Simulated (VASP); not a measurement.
# Iridium: the relaxed cell at several levels

Which functional gives the lattice of Iridium as experiment finds it, and is a dearer one worth its cost? The levels: LDA, PBEsol, PBE, r2SCAN, PBE + D3(BJ), r2SCAN + rVV10, r2SCAN + D4 and SCAN. LASPH is on for some levels and off for others; the table marks which. The start is a cell from a database of measured crystal structures.

Program: VASP 6.6.1. Level of theory: LDA; plane waves and PAW (Ir), in the first sound run; inputs show where later runs differ. Results are calculated unless marked as measured.

**What experiment says.**

For Ir, fcc (Ir metal powder), “Phase stability and electronic structure of iridium metal at the megabar range” (2019, pmc:6586894) gives, by synchrotron powder XRD, Rietveld refinement: lattice constant a (cubic lattice parameter at ambient pressure) 3.837 ± 0.001 Å.

Report form: the programs' logs are mostly left out.

The database entry behind the starting cell differs from later determinations by our own check (0.1 to 0.3 % short, probably kX units), so it need not match the best structure at ambient conditions.

**1. Starting point**

Before any relaxation, the start is as follows. It takes space group Fm-3m (No. 225, cubic). Conventional cell: a = 3.831 Å, b = 3.831 Å, c = 3.831 Å, α = 90.00°, β = 90.00°, γ = 90.00°. Nearest to Ir lie 12 Ir at 2.71 Å.

Coordinates:

```cif
data_structure
_symmetry_space_group_name_H-M 'Fm-3m'
_symmetry_Int_Tables_number 225
_cell_length_a 3.8312
_cell_length_b 3.8312
_cell_length_c 3.8312
_cell_angle_alpha 90.000
_cell_angle_beta 90.000
_cell_angle_gamma 90.000
_cell_volume 56.23
loop_
_atom_site_label
_atom_site_type_symbol
_atom_site_symmetry_multiplicity
_atom_site_Wyckoff_symbol
_atom_site_fract_x
_atom_site_fract_y
_atom_site_fract_z
_atom_site_occupancy
Ir1 Ir 4 a 0.00000 0.00000 0.00000 1
```

**2. Relaxation with LDA**

Properties are meant for the cell that this level of theory prefers, so cell and atoms are relaxed first (ISIF = 3) until forces and stress are small; EDIFFG sets the threshold. LDA, the lowest rung, knows the local density alone.

INCAR

```
SYSTEM = Ir
PREC = Accurate
ENCUT = 520
EDIFF = 1E-06
NELM = 100
ISMEAR = -1
SIGMA = 0.05
LREAL = .FALSE.
ALGO = Normal
GGA = CA
NBANDS = 10
LORBIT = 11
LWAVE = .FALSE.
LCHARG = .FALSE.
KPAR = 2
IBRION = 2
NSW = 60
ISIF = 3
EDIFFG = -0.01
```

POSCAR

```
Ir
1.0
    0.0000000000      1.9156000000      1.9156000000
    1.9156000000      0.0000000000      1.9156000000
    1.9156000000      1.9156000000      0.0000000000
Ir
1
Direct
    0.0000000000      0.0000000000      0.0000000000
```

KPOINTS

```
Automatic mesh
0
Gamma
12 12 12
0 0 0
```

The projector-augmented-wave data sets are Ir (PBE family, release 64).

Run with:

```console
> mpirun -np 2 vasp_std
```

Run time: 24 s. Hardware: 2 MPI ranks of AMD EPYC 7R43, shared host; peak memory 0.2 GiB; 46 s of CPU time.

This run has no spin polarisation. Its electron count is odd, so without a moment it is a metal by construction. The PAW data sets were made with PBE, though LDA sets exist; this is a small mismatch. The run keeps the 48 symmetry operations of its start, so it cannot find a distortion of lower symmetry.

Step by step:

| step | energy less that of the first step (eV) | largest force (eV/Å) | pressure (GPa) | volume (Å³) |
| --- | --- | --- | --- | --- |
| 1 | 0.0000 | 0.0000 | -2.64 | 14.06 |
| 2 | 0.0126 | 0.0000 | 11.81 | 13.59 |
| 3 | -0.0008 | 0.0000 | -0.04 | 13.97 |

| conventional cell, symmetrised | before | after | change |
| --- | --- | --- | --- |
| a (Å) | 3.831 | 3.823 | -0.2 % |
| b (Å) | 3.831 | 3.823 | -0.2 % |
| c (Å) | 3.831 | 3.823 | -0.2 % |
| volume (Å³/atom) | 14.06 | 13.97 | -0.7 % |

Final coordinates:

```xyz
1
Lattice="0.0000 1.9114 1.9114 1.9114 0.0000 1.9114 1.9114 1.9114 0.0000" Properties=species:S:1:pos:R:3 pbc="T T T"
Ir    0.0000    0.0000    0.0000
```

Numbers from this step:

```
electrons                       : 9
bands                           : 10
irreducible k-points            : 72
symmetry operations             : 48
free energy (TOTEN)             : -10.38 eV
energy at zero smearing         : -10.38 eV
Fermi energy                    : 10.41 eV
pressure                        : -0.03597 GPa
metallic                        : yes
SCF cycles over all ionic steps : 24
```

It ends with forces that vanish by symmetry and a pressure of -0.04 GPa. The volume lies -0.7 % from that of the database's start, which holds the thermal and zero-point expansion of its experiment. The conventional cell has a = 3.823 Å.

**3. Relaxation with PBEsol**

This step: PBEsol; plane waves and PAW (Ir) (VASP 6.6.1).

PBEsol restores the gradient expansion of exchange and is tuned for the cells of solids.

INCAR, as its differences from that of step 2:

```diff
@@ -9,3 +9,3 @@
 ALGO = Normal
-GGA = CA
+GGA = PS
 NBANDS = 10
```

POSCAR is that of step 2.

KPOINTS is that of step 2.

Run with:

```console
> mpirun -np 2 vasp_std
```

The job ended after 17 s (2 MPI ranks; peak memory 0.21 GiB; 32 s of CPU time).

The PAW data sets were made with PBE, which is usual practice but a small mismatch for other functionals.

Little changed from the start: no atom moved by 0.005 Å and no cell edge by 0.1 %.

Numbers from this step:

| Quantity | Value |
| --- | --- |
| free energy (TOTEN) | -9.840 eV |
| energy at zero smearing | -9.837 eV |
| Fermi energy | 10.38 eV |
| pressure | 0.01657 GPa |
| SCF cycles over all ionic steps | 21 |

It ends at 14.07 Å³/atom, +0.1 % from the start, with 0.02 GPa left. The conventional cell has a = 3.832 Å.

**4. Relaxation with PBE**

This step: PBE; plane waves and PAW (Ir) (VASP 6.6.1).

PBE, the usual starting point, adds the gradient of the density.

INCAR, as its differences from that of step 3:

```diff
@@ -9,3 +9,3 @@
 ALGO = Normal
-GGA = PS
+GGA = PE
 NBANDS = 10
```

POSCAR is that of step 3.

KPOINTS is that of step 3.

Run with:

```console
> mpirun -np 2 vasp_std
```

Elapsed: 24 s, on 2 MPI ranks; peak memory 0.21 GiB.

Step by step:

| step | energy less that of the first step (eV) | largest force (eV/Å) | pressure (GPa) | volume (Å³) |
| --- | --- | --- | --- | --- |
| 1 | 0.0000 | 0.0000 | 11.81 | 14.06 |
| 2 | 0.1713 | 0.0000 | -29.95 | 16.27 |
| 3 | -0.0157 | 0.0000 | -0.57 | 14.53 |
| 4 | -0.0157 | 0.0000 | -0.05 | 14.50 |

| conventional cell, symmetrised | before | after | change |
| --- | --- | --- | --- |
| a (Å) | 3.831 | 3.871 | +1.0 % |
| b (Å) | 3.831 | 3.871 | +1.0 % |
| c (Å) | 3.831 | 3.871 | +1.0 % |
| volume (Å³/atom) | 14.06 | 14.50 | +3.2 % |

Final coordinates:

```cif
data_structure
_symmetry_space_group_name_H-M 'P 1'
_symmetry_Int_Tables_number 1
_cell_length_a 2.7373
_cell_length_b 2.7373
_cell_length_c 2.7373
_cell_angle_alpha 60.000
_cell_angle_beta 60.000
_cell_angle_gamma 60.000
_cell_volume 14.50
loop_
_atom_site_label
_atom_site_type_symbol
_atom_site_fract_x
_atom_site_fract_y
_atom_site_fract_z
_atom_site_occupancy
Ir1 Ir 0.00000 0.00000 0.00000 1
```

It ends at 14.50 Å³/atom, +3.2 % from the start, with -0.05 GPa left. The conventional cell has a = 3.871 Å.

**5. Relaxation with r2SCAN**

This step: r2SCAN; plane waves and PAW (Ir) (VASP 6.6.1).

r2SCAN adds the kinetic-energy density, costs more than a GGA and is run with LASPH.

INCAR, as its differences from that of step 4:

```diff
@@ -9,3 +9,4 @@
 ALGO = Normal
-GGA = PE
+METAGGA = R2SCAN
+LASPH = .TRUE.
 NBANDS = 10
```

POSCAR is that of step 4.

KPOINTS is that of step 4.

Run with:

```console
> mpirun -np 2 vasp_std
```

Run time: 2.1 min. Hardware: 2 MPI ranks; peak memory 0.21 GiB.

Step by step:

| step | energy less that of the first step (eV) | largest force (eV/Å) | pressure (GPa) | volume (Å³) |
| --- | --- | --- | --- | --- |
| 1 | 0.0000 | 0.0000 | 6.15 | 14.06 |
| 2 | 0.0562 | 0.0000 | -19.92 | 15.19 |
| 3 | -0.0041 | 0.0000 | -0.14 | 14.28 |
| 4 | -0.0041 | 0.0000 | 0.00 | 14.28 |

| conventional cell, symmetrised | before | after | change |
| --- | --- | --- | --- |
| a (Å) | 3.831 | 3.851 | +0.5 % |
| b (Å) | 3.831 | 3.851 | +0.5 % |
| c (Å) | 3.831 | 3.851 | +0.5 % |
| volume (Å³/atom) | 14.06 | 14.28 | +1.6 % |

The relaxed structure:

```xyz
1
Lattice="0.0000 1.9255 1.9255 1.9255 0.0000 1.9255 1.9255 1.9255 0.0000" Properties=species:S:1:pos:R:3 pbc="T T T"
Ir    0.0000    0.0000    0.0000
```

It ends at 14.28 Å³/atom, +1.6 % from the start, with 0.00 GPa left. The conventional cell has a = 3.851 Å.

**6. Relaxation with PBE + D3(BJ)**

This step: PBE with D3(BJ); plane waves and PAW (Ir) (VASP 6.6.1).

A dispersion term adds the long-range attraction that semilocal functionals lack. D3 with Becke-Johnson damping keeps a finite attraction at short range.

INCAR, as its differences from that of step 5:

```diff
@@ -9,4 +9,4 @@
 ALGO = Normal
-METAGGA = R2SCAN
-LASPH = .TRUE.
+GGA = PE
+IVDW = 12
 NBANDS = 10
```

POSCAR is that of step 5.

KPOINTS is that of step 5.

Run with:

```console
> mpirun -np 2 vasp_std
```

Wall time 27 s (2 MPI ranks); peak memory 0.24 GiB.

Dispersion corrections of this kind ignore metallic screening and tend to overbind metals.

It ends at 14.17 Å³/atom, +0.8 % from the start, with -0.02 GPa left. The conventional cell has a = 3.841 Å. Against plain PBE, the dispersion term moves a by -0.8 %.

**7. Relaxation with r2SCAN + rVV10**

This step: r2SCAN with rVV10; plane waves and PAW (Ir) (VASP 6.6.1).

LUSE_VDW switches on a nonlocal correlation term for dispersion.

INCAR, as its differences from that of step 6:

```diff
@@ -9,4 +9,8 @@
 ALGO = Normal
-GGA = PE
-IVDW = 12
+METAGGA = R2SCAN
+LUSE_VDW = .TRUE.
+IVDW_NL = 2
+BPARAM = 11.95
+CPARAM = 0.0093
+LASPH = .TRUE.
 NBANDS = 10
```

POSCAR is that of step 6.

KPOINTS is that of step 6.

Run with:

```console
> mpirun -np 2 vasp_std
```

Wall time 2.7 min (2 MPI ranks); peak memory 0.32 GiB.

It ends at 14.21 Å³/atom, +1.1 % from the start, with -0.06 GPa left. The conventional cell has a = 3.845 Å. Against plain r2SCAN, the dispersion term moves a by -0.2 %.

**8. Relaxation with r2SCAN + D4**

This step: r2SCAN with D4; plane waves and PAW (Ir) (VASP 6.6.1).

D4 lets the coefficients depend on atomic charges too.

INCAR, as its differences from that of step 7:

```diff
@@ -10,6 +10,7 @@
 METAGGA = R2SCAN
-LUSE_VDW = .TRUE.
-IVDW_NL = 2
-BPARAM = 11.95
-CPARAM = 0.0093
+IVDW = 13
+VDW_S6 = 1
+VDW_S8 = 0.6018749
+VDW_A1 = 0.51559235
+VDW_A2 = 5.77342911
 LASPH = .TRUE.
```

POSCAR is that of step 7.

KPOINTS is that of step 7.

Run with:

```console
> mpirun -np 2 vasp_std
```

It took 2.2 min on 2 MPI ranks; peak memory 0.22 GiB.

It ends at 14.18 Å³/atom, +0.9 % from the start, with -0.03 GPa left. The conventional cell has a = 3.842 Å. Against plain r2SCAN, the dispersion term moves a by -0.2 %.

**9. Relaxation with SCAN**

This step: SCAN; plane waves and PAW (Ir) (VASP 6.6.1).

SCAN adds the kinetic-energy density; it is numerically more delicate than r2SCAN.

INCAR, as its differences from that of step 8:

```diff
@@ -9,8 +9,3 @@
 ALGO = Normal
-METAGGA = R2SCAN
-IVDW = 13
-VDW_S6 = 1
-VDW_S8 = 0.6018749
-VDW_A1 = 0.51559235
-VDW_A2 = 5.77342911
+METAGGA = SCAN
 LASPH = .TRUE.
```

POSCAR is that of step 8.

KPOINTS is that of step 8.

Run with:

```console
> mpirun -np 2 vasp_std
```

The job ended after 3 min (2 MPI ranks; peak memory 0.22 GiB; 6 min of CPU time).

It ends at 13.57 Å³/atom, -3.5 % from the start, with 0.07 GPa left. The conventional cell has a = 3.786 Å.

**10. The cells as a table**

This step: relaxed cells at several levels; plane waves and PAW (VASP 6.6.1).

No new run; the numbers come from the runs before.

Lengths are those of the conventional cell; cost is the wall time of each run, as given at its step, times its ranks, without the set-up around it; LASPH differs between rows, which moves results and costs too. Results by level, by row:

| level | volume (Å³/atom) | change from the start (%) | a (Å) | cost (core minutes) | LASPH |
| --- | --- | --- | --- | --- | --- |
| LDA | 13.97 | -0.7 | 3.823 | 0.8 | off |
| PBEsol | 14.07 | 0.1 | 3.832 | 0.567 | off |
| PBE | 14.5 | 3.2 | 3.871 | 0.8 | off |
| r2SCAN | 14.28 | 1.6 | 3.851 | 4.24 | on |
| PBE + D3(BJ) | 14.17 | 0.8 | 3.841 | 0.903 | off |
| r2SCAN + rVV10 | 14.21 | 1.1 | 3.845 | 5.34 | on |
| r2SCAN + D4 | 14.18 | 0.9 | 3.842 | 4.34 | on |
| SCAN | 13.57 | -3.5 | 3.786 | 6.07 | on |

**11. Outcome**

* volume, LDA: 13.97 Å³/atom
* volume, PBEsol: 14.07 Å³/atom
* volume, PBE: 14.50 Å³/atom
* volume, r2SCAN: 14.28 Å³/atom
* volume, PBE + D3(BJ): 14.17 Å³/atom
* volume, r2SCAN + rVV10: 14.21 Å³/atom
* volume, r2SCAN + D4: 14.18 Å³/atom
* volume, SCAN: 13.57 Å³/atom

In words: For Iridium the levels give volumes between 13.57 Å³/atom (SCAN) and 14.50 Å³/atom (PBE), a spread of 6.9 %, while the cost of the finished runs spans a factor of 11. Within 1 % of experiment on every length: LDA, PBEsol, PBE, r2SCAN, PBE + D3(BJ), r2SCAN + rVV10 and r2SCAN + D4. The nearest, PBE + D3(BJ), took 1.6 times the core time of PBEsol and lowers the largest miss from 0.13 to 0.11 %. Thermal and zero-point expansion, often some tenths of a per cent in length, bear on this order: with the measured lengths lowered by an assumed 0.4 % the nearest becomes LDA. The costs hold the number of ionic steps as well as the price of the functional. The closing table has room for seven levels; r2SCAN + D4 stands in the table of levels alone. Adding D3(BJ) to PBE changes the volume by -2.3 % (a by -0.8 %). Adding rVV10 to r2SCAN changes the volume by -0.5 % (a by -0.2 %). Adding D4 to r2SCAN changes the volume by -0.7 % (a by -0.2 %). Pairwise corrections of the D and TS kind ignore the screening in a metal, so they may overbind here. Within 0.02 Å all end in space group Fm-3m; the runs can't lower the symmetry of the start. Spin-orbit coupling is left out. LASPH is on for some levels and off for others, so differences between them are not the functional's alone. Each is a single relaxation on the plane waves of the start cell, so larger changes of volume carry a basis-set error that was not tested here.

Computed beside measured:

| quantity | measured | LDA | PBEsol | PBE | r2SCAN | PBE + D3(BJ) | r2SCAN + rVV10 | SCAN |
| --- | --- | --- | --- | --- | --- | --- | --- | --- |
| lattice constant a (Å) | 3.837 | 3.823 (-0.4 %) | 3.832 (-0.1 %) | 3.871 (+0.9 %) | 3.851 (+0.4 %) | 3.841 (+0.1 %) | 3.845 (+0.2 %) | 3.786 (-1.3 %) |

Measured values from pmc:6586894 (2019).

**Verdict.** For the lattice constant a, of the levels listed nearest comes PBE + D3(BJ) (+0.1 %, good agreement) and farthest SCAN (-1.3 %, fair agreement). The grades are ours: good and fair within 0.7 and 1.5 % for the lattice constant a. Zero-point motion and thermal expansion are not in the computed lattice constants.

[Lines on the potential files, build, host, timing and source positions are cut from VASP's logs without a mark.]

[Logs are printed without paths, hosts, clocks, repeated set-up lines and the standing remarks that a program may print on its own settings, such as how far it seeks lower states.]

[Hosts, paths, dates, database ids (printed as entryN), source tags and the programs' standing remarks are cut or masked in the printed files.]

[A measured line is paired with the nearest computed mode of its activity, which favours agreement.]

[In band tables of VASP the shares of atoms and orbitals are scaled to a sum of 1 inside the atoms' spheres.]
